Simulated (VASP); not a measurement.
# LiCa3 (I4/mmm) in VASP: single point with PBEsol

Aim: the single point of LiCa3 with PBEsol.

Program: VASP 6.6.1. These are calculated values, not measurements. Logs are shortened: lines on timing, memory, paths and dates and some standing lists are left out, and cuts for length are marked.

**1. The cell of the first run**

Symmetry: I4/mmm, No. 139, tetragonal system. The conventional cell has a = 5.199 Å, b = 5.199 Å, c = 11.120 Å, α = 90.00°, β = 90.00°, γ = 90.00°. Li (site symmetry 4/mmm) has 12 Ca at 3.68 to 3.81 Å within 4.8 Å. Ca (site symmetry -4m2) has 8 Ca at 3.68 to 3.81 Å and 4 Li at 3.81 Å within 4.8 Å. Ca (site symmetry 4/mmm) has 4 Li at 3.68 Å and 8 Ca at 3.81 Å within 4.8 Å.

**2. Single point, PBEsol**

The input, INCAR:

```
PREC     = Accurate       # precision mode
ENCUT    = 520            # plane-wave cutoff, eV
EDIFF    = 1E-7           # SCF threshold, eV
ISMEAR   = -1             # smearing method
SIGMA    = 0.05           # smearing width, eV
LREAL    = F              # projectors in reciprocal space
LASPH    = T              # aspherical terms in the spheres
NELM     = 80             # most SCF steps
ALGO     = Normal         # electronic algorithm
ISIF     = 2              # what is computed and relaxed
LWAVE    = F              # write WAVECAR
LCHARG   = F              # write CHGCAR
GGA      = PS             # functional
NBANDS   = 24             # bands
```

The input, KPOINTS:

```
Automatic mesh
0
Gamma
  6 6 6
```

The input, POSCAR:

```
LiCa3
1.0
   -2.5993260000      2.5993260000      5.5599290000
    2.5993260000     -2.5993260000      5.5599290000
    2.5993260000      2.5993260000     -5.5599290000
Li Ca
1 3
Direct
    0.0000000000      0.0000000000      0.0000000000
    0.7500000000      0.2500000000      0.5000000000
    0.2500000000      0.7500000000      0.5000000000
    0.5000000000      0.5000000000      0.0000000000
```

Potentials or basis: VASP PAW PBE potentials, release 64 (Li_sv, Ca_sv).

Launch:

```bash
cat potpaw_PBE.64/Li_sv/POTCAR potpaw_PBE.64/Ca_sv/POTCAR > POTCAR
mpirun -np 1 vasp_std > vasp.out
```

OUTCAR:

```text
PREC = Accurate
   ENCUT = 520
   EDIFF = 1E-7
   ISMEAR = -1
   LREAL = F
   LASPH = T
   NELM = 80
   ISIF = 2
   GGA = PS

 ion  position               nearest neighbor table
   1  0.000  0.000  0.000-
   2  0.750  0.250  0.500-
   3  0.250  0.750  0.500-
   4  0.500  0.500  0.000-

  LATTYP: Found a body centered tetragonal cell.
 ALAT       =     5.1986520000
 C/A-ratio  =     2.1389887225

  Lattice vectors:

 A1 = (  -2.5993260000,   2.5993260000,   5.5599290000)
 A2 = (   2.5993260000,  -2.5993260000,   5.5599290000)
 A3 = (   2.5993260000,   2.5993260000,  -5.5599290000)

Analysis of symmetry for initial positions (statically):
=====================================================================
 Subroutine PRICEL returns:
 Original cell was already a primitive cell.

 Routine SETGRP: Setting up the symmetry group for a
 body centered tetragonal supercell.

 Subroutine GETGRP returns: Found 16 space group operations
 (whereof 16 operations were pure point group operations)
 out of a pool of 16 trial point group operations.

The static configuration has the point symmetry D_4h.

Analysis of symmetry for dynamics (positions and initial velocities):
=====================================================================
 Subroutine PRICEL returns:
 Original cell was already a primitive cell.

 Routine SETGRP: Setting up the symmetry group for a
 body centered tetragonal supercell.

 Subroutine GETGRP returns: Found 16 space group operations
 (whereof 16 operations were pure point group operations)
 out of a pool of 16 trial point group operations.

The dynamic configuration has the point symmetry D_4h.

 Subroutine INISYM returns: Found 16 space group operations
 (whereof 16 operations are pure point group operations),
 and found     1 'primitive' translations

----------------------------------------------------------------------------------------

                                     Primitive cell

  volume of cell :     150.2625

  direct lattice vectors                    reciprocal lattice vectors
    -2.599326000  2.599326000  5.559929000     0.000000000  0.192357557  0.089929206
     2.599326000 -2.599326000  5.559929000     0.192357557  0.000000000  0.089929206
     2.599326000  2.599326000 -5.559929000     0.192357557  0.192357557  0.000000000

  length of vectors
     6.665268321  6.665268321  6.665268321     0.212340980  0.212340980  0.272034666

  position of ions in fractional coordinates (direct lattice)
     0.000000000  0.000000000  0.000000000
     0.750000000  0.250000000  0.500000000
     0.250000000  0.750000000  0.500000000
     0.500000000  0.500000000  0.000000000

  ion indices of the primitive-cell ions
   primitive index   ion index
                 1           1
                 2           2
                 3           3
                 4           4

----------------------------------------------------------------------------------------

 KPOINTS: Automatic mesh

Automatic generation of k-mesh.
 Grid dimensions read from file:
 generate k-points for:    6    6    6

 Generating k-lattice:

  Cartesian coordinates                     Fractional coordinates (reciprocal lattice)
     0.000000000  0.032059593  0.014988201     0.166666667 -0.000000000  0.000000000
     0.032059593  0.000000000  0.014988201    -0.000000000  0.166666667  0.000000000
     0.032059593  0.032059593  0.000000000     0.000000000  0.000000000  0.166666667

  Length of vectors
     0.035390163  0.035390163  0.045339111

  Shift w.r.t. Gamma in fractional coordinates (k-lattice)
     0.000000000  0.000000000  0.000000000

 Subroutine IBZKPT returns following result:
 ===========================================

 Found     30 irreducible k-points:

 Following reciprocal coordinates:
            Coordinates               Weight
  0.000000  0.000000  0.000000      1.000000
  0.166667  0.000000  0.000000      8.000000
  0.333333 -0.000000  0.000000      8.000000
  0.500000  0.000000  0.000000      4.000000
  0.166667  0.166667  0.000000      8.000000
  0.333333  0.166667  0.000000     16.000000
[... 16 lines left out ...]
 -0.333333 -0.333333  0.166667      8.000000
 -0.166667 -0.333333  0.166667      8.000000
 [... further k-points ...]
   k-points           NKPTS =     30   k-points in BZ     NKDIM =     30   number of bands    NBANDS=     24
   number of dos      NEDOS =    301   number of ions     NIONS =      4
   total plane-waves  NPLWV = 125000
   dimension x,y,z NGX =    50 NGY =   50 NGZ =   50
   dimension x,y,z NGXF=   100 NGYF=  100 NGZF=  100
   ions per type =               1   3
   NGX,Y,Z   is equivalent  to a cutoff of  12.47, 12.47, 12.47 a.u.
   NGXF,Y,Z  is equivalent  to a cutoff of  24.94, 24.94, 24.94 a.u.
 SYSTEM =  unknown system
   PREC   = accura    normal or accurate (medium, high low for compatibility)
   ISTART =      0    job   : 0-new  1-cont  2-samecut
   ICHARG =      2    charge: 1-file 2-atom 10-const
   ISPIN  =      1    spin polarized calculation?
   LNONCOLLINEAR =      F non collinear calculations
   LSORBIT =      F    spin-orbit coupling
   LASPH  =      T    aspherical Exc in radial PAW
   ENCUT  =  520.0 eV  38.22 Ry    6.18 a.u.  12.39 12.39 12.39*2*pi/ulx,y,z
   NELM   =     80;   NELMIN=  2; NELMDL= -5     # of ELM steps
   EDIFF  = 0.1E-06   stopping-criterion for ELM
   LREAL  =      F    real-space projection
   EDIFFG = 0.1E-05   stopping-criterion for IOM
   NSW    =      0    number of steps for IOM
   IBRION =     -1    ionic relax: 0-MD 1-quasi-New 2-CG
   NFREE  =      0    steps in history (QN), initial steepest desc. (CG)
   ISIF   =      2    stress and relaxation
   ISYM   =      2    0-nonsym 1-usesym 2-fastsym
   POTIM  = 0.5000    time-step for ionic-motion
   TEBEG  =    0.0;   TEEND  =   0.0 temperature during run
   PSTRESS=    0.0 pullay stress
   NELECT =      33.0000    total number of electrons
   NUPDOWN=      -1.0000    fix difference up-down
   EMIN   =  10.00;   EMAX   =-10.00  energy-range for DOS
   EFERMI =   0.00;   METHOD = LEGACY
   ISMEAR =    -1;   SIGMA  =   0.05  broadening in eV -4-tet -1-fermi 0-gaus
   EFERMI_NEDOS =   21; number of points for ismear=-14 and -15
   IALGO  =     38    algorithm
   IMIX   =      4    mixing-type and parameters
     AMIX     =   0.40;   BMIX     =  1.00
     AMIX_MAG =   1.60;   BMIX_MAG =  1.00
  volume/ion in A,a.u.               =      37.57       253.51
  Fermi-wavevector in a.u.,A,eV,Ry     =   0.987710  1.866500 13.273436  0.975570
  Thomas-Fermi vector in A             =   2.119183
   LORBIT       =      0    0 simple, 1 ext, 2 COOP (PROOUT), +10 PAW based schemes
   GGA     = PS    functional components
   LHFCALC =     F    Hartree Fock is set to
   AEXX    =    0.0000 exact exchange contribution
   IVDW    =     0    specifies the selected vdW correction
   LEPSILON=     F    determine dielectric tensor
   LRPA    =     F    only Hartree local field effects (RPA)
 non-spin polarized calculation
  energy-cutoff  :      520.00
  volume of cell :      150.26
 maximum number of plane-waves:      4074
 NGX is ok and might be reduce to    50
   NGX = 25   NGY = 25   NGZ = 25

 number of electron      32.9999998 magnetization

 Free energy of the ion-electron system (eV)
  ---------------------------------------------------
  ext. energy  EPLUGINS =         0.00000000
  ---------------------------------------------------
  free energy    TOTEN  =        -8.10435614 eV

  energy without entropy =       -8.06622635  energy(sigma->0) =       -8.08529124

 E-fermi :   1.6512     XC(G=0):  -7.6198

 val. band max:        1.6483426577   @ k =  -0.3333   0.3333   0.0000
 cond. band min:       1.6570394329   @ k =   0.0000   0.0000   0.0000
 fundamental gap:      0.0086967753
 Fermi energy:         1.6511805932

 k-point     1 :       0.0000    0.0000    0.0000
  band No.  band energies     occupation
      1     -44.4164      2.00000
      2     -40.3035      2.00000
      3     -40.2016      2.00000
      4     -40.1818      2.00000
      5     -21.4023      2.00000
      6     -21.3725      2.00000
[... 16 lines left out ...]
     23       2.9828      0.00000
     24       4.4179      0.00000

 k-point     2 :       0.1667    0.0000    0.0000
  band No.  band energies     occupation
      1     -44.4164      2.00000
      2     -40.3033      2.00000
      3     -40.2004      2.00000
      4     -40.1831      2.00000
      5     -21.3994      2.00000
      6     -21.3762      2.00000
[... 16 lines left out ...]
     23       3.0592      0.00000
     24       4.4802      0.00000

 k-point     3 :       0.3333   -0.0000    0.0000
  band No.  band energies     occupation
      1     -44.4164      2.00000
      2     -40.3030      2.00000
      3     -40.1969      2.00000
      4     -40.1869      2.00000
      5     -21.3932      2.00000
      6     -21.3800      2.00000
[... 16 lines left out ...]
     23       3.4390      0.00000
     24       4.1048      0.00000

 k-point     4 :       0.5000    0.0000    0.0000
  band No.  band energies     occupation
      1     -44.4164      2.00000
      2     -40.3028      2.00000
      3     -40.1921      2.00000
      4     -40.1919      2.00000
      5     -21.3926      2.00000
      6     -21.3771      2.00000
[... 16 lines left out ...]
     23       3.7331      0.00000
     24       3.8698      0.00000

 k-point     5 :       0.1667    0.1667    0.0000
  band No.  band energies     occupation
      1     -44.4164      2.00000
      2     -40.3031      2.00000
      3     -40.1994      2.00000
      4     -40.1843      2.00000
      5     -21.3951      2.00000
      6     -21.3788      2.00000
[... 16 lines left out ...]
     23       3.2770      0.00000
     24       4.2437      0.00000

 k-point     6 :       0.3333    0.1667    0.0000
  band No.  band energies     occupation
      1     -44.4164      2.00000
      2     -40.3028      2.00000
      3     -40.1964      2.00000
      4     -40.1876      2.00000
      5     -21.3916      2.00000
      6     -21.3820      2.00000
[... 16 lines left out ...]
     23       3.5220      0.00000
     24       3.9655      0.00000
[... 379 lines left out ...]
 k-point    21 :      -0.3333    0.5000    0.1667
  band No.  band energies     occupation
      1     -44.4164      2.00000
      2     -40.3026      2.00000
      3     -40.1965      2.00000
      4     -40.1876      2.00000
      5     -21.3903      2.00000
      6     -21.3800      2.00000
[... 16 lines left out ...]
     23       3.6939      0.00000
     24       3.7796      0.00000

 k-point    22 :      -0.1667    0.5000    0.1667
  band No.  band energies     occupation
      1     -44.4164      2.00000
      2     -40.3028      2.00000
      3     -40.1971      2.00000
      4     -40.1869      2.00000
      5     -21.3885      2.00000
      6     -21.3790      2.00000
[... 16 lines left out ...]
     23       3.6199      0.00000
     24       3.8114      0.00000

 k-point    23 :      -0.3333   -0.3333    0.1667
  band No.  band energies     occupation
      1     -44.4164      2.00000
      2     -40.3028      2.00000
      3     -40.1997      2.00000
      4     -40.1843      2.00000
      5     -21.3873      2.00000
      6     -21.3798      2.00000
[... 16 lines left out ...]
     23       3.5369      0.00000
     24       3.9042      0.00000

 k-point    24 :      -0.1667   -0.3333    0.1667
  band No.  band energies     occupation
      1     -44.4164      2.00000
      2     -40.3030      2.00000
      3     -40.2007      2.00000
      4     -40.1831      2.00000
      5     -21.3877      2.00000
      6     -21.3805      2.00000
[... 16 lines left out ...]
     23       3.2675      0.00000
     24       4.1966      0.00000

 [... further k-points ...]

------------------------ aborting loop because EDIFF is reached ----------------------------------------

  FORCE on cell =-STRESS in cart. coord.  units (eV):
  Direction    XX          YY          ZZ          XY          YZ          ZX
  --------------------------------------------------------------------------------------
  -------------------------------------------------------------------------------------
  Total       -0.3401970     -0.3401970     -0.5768583      0.0000000      0.0000000      0.0000000
  in kB       -3.6273573     -3.6273573     -6.1507627      0.0000000      0.0000000      0.0000000
  external PRESSURE =      -4.4684924 kB  Pullay stress =       0.0000000 kB

 VOLUME and BASIS-vectors are now :
 -----------------------------------------------------------------------------
  energy-cutoff  :      520.00
  volume of cell :      150.26
      direct lattice vectors                 reciprocal lattice vectors
    -2.599326000  2.599326000  5.559929000     0.000000000  0.192357557  0.089929206
     2.599326000 -2.599326000  5.559929000     0.192357557  0.000000000  0.089929206
     2.599326000  2.599326000 -5.559929000     0.192357557  0.192357557  0.000000000

 POSITION                                       TOTAL-FORCE (eV/Angst)
 -----------------------------------------------------------------------------------
      0.00000      0.00000      0.00000        -0.000000     -0.000000      0.000000
     -0.00000      2.59933      2.77996        -0.000000      0.000000     -0.000000
      2.59933     -0.00000      2.77996         0.000000     -0.000000      0.000000
      0.00000      0.00000      5.55993        -0.000000     -0.000000      0.000000
 -----------------------------------------------------------------------------------
    total drift:                               -0.000000      0.000000     -0.000000

  FREE ENERGIE OF THE ION-ELECTRON SYSTEM (eV)
  ---------------------------------------------------
  free  energy   TOTEN  =        -8.1043561360 eV

  energy  without entropy=       -8.0662263477  energy(sigma->0) =       -8.08529124
```

Wall time 2.6 min (1 thread of Intel Xeon (Emerald Rapids), shared host); peak memory 0.39 GiB.

Results:

| Property | Result |
| --- | --- |
| Free energy | -8.1044 eV |
| Band gap on the k mesh | zero (an odd number of electrons rules out a gap without spin polarisation) |

Caveat: the cutoff is under 1.25 times the usual one of these potentials, so pressure, stress and relaxed cells hold a basis-set (Pulay) error; the PAW data sets were made with another functional, which shifts forces and pressure a little.
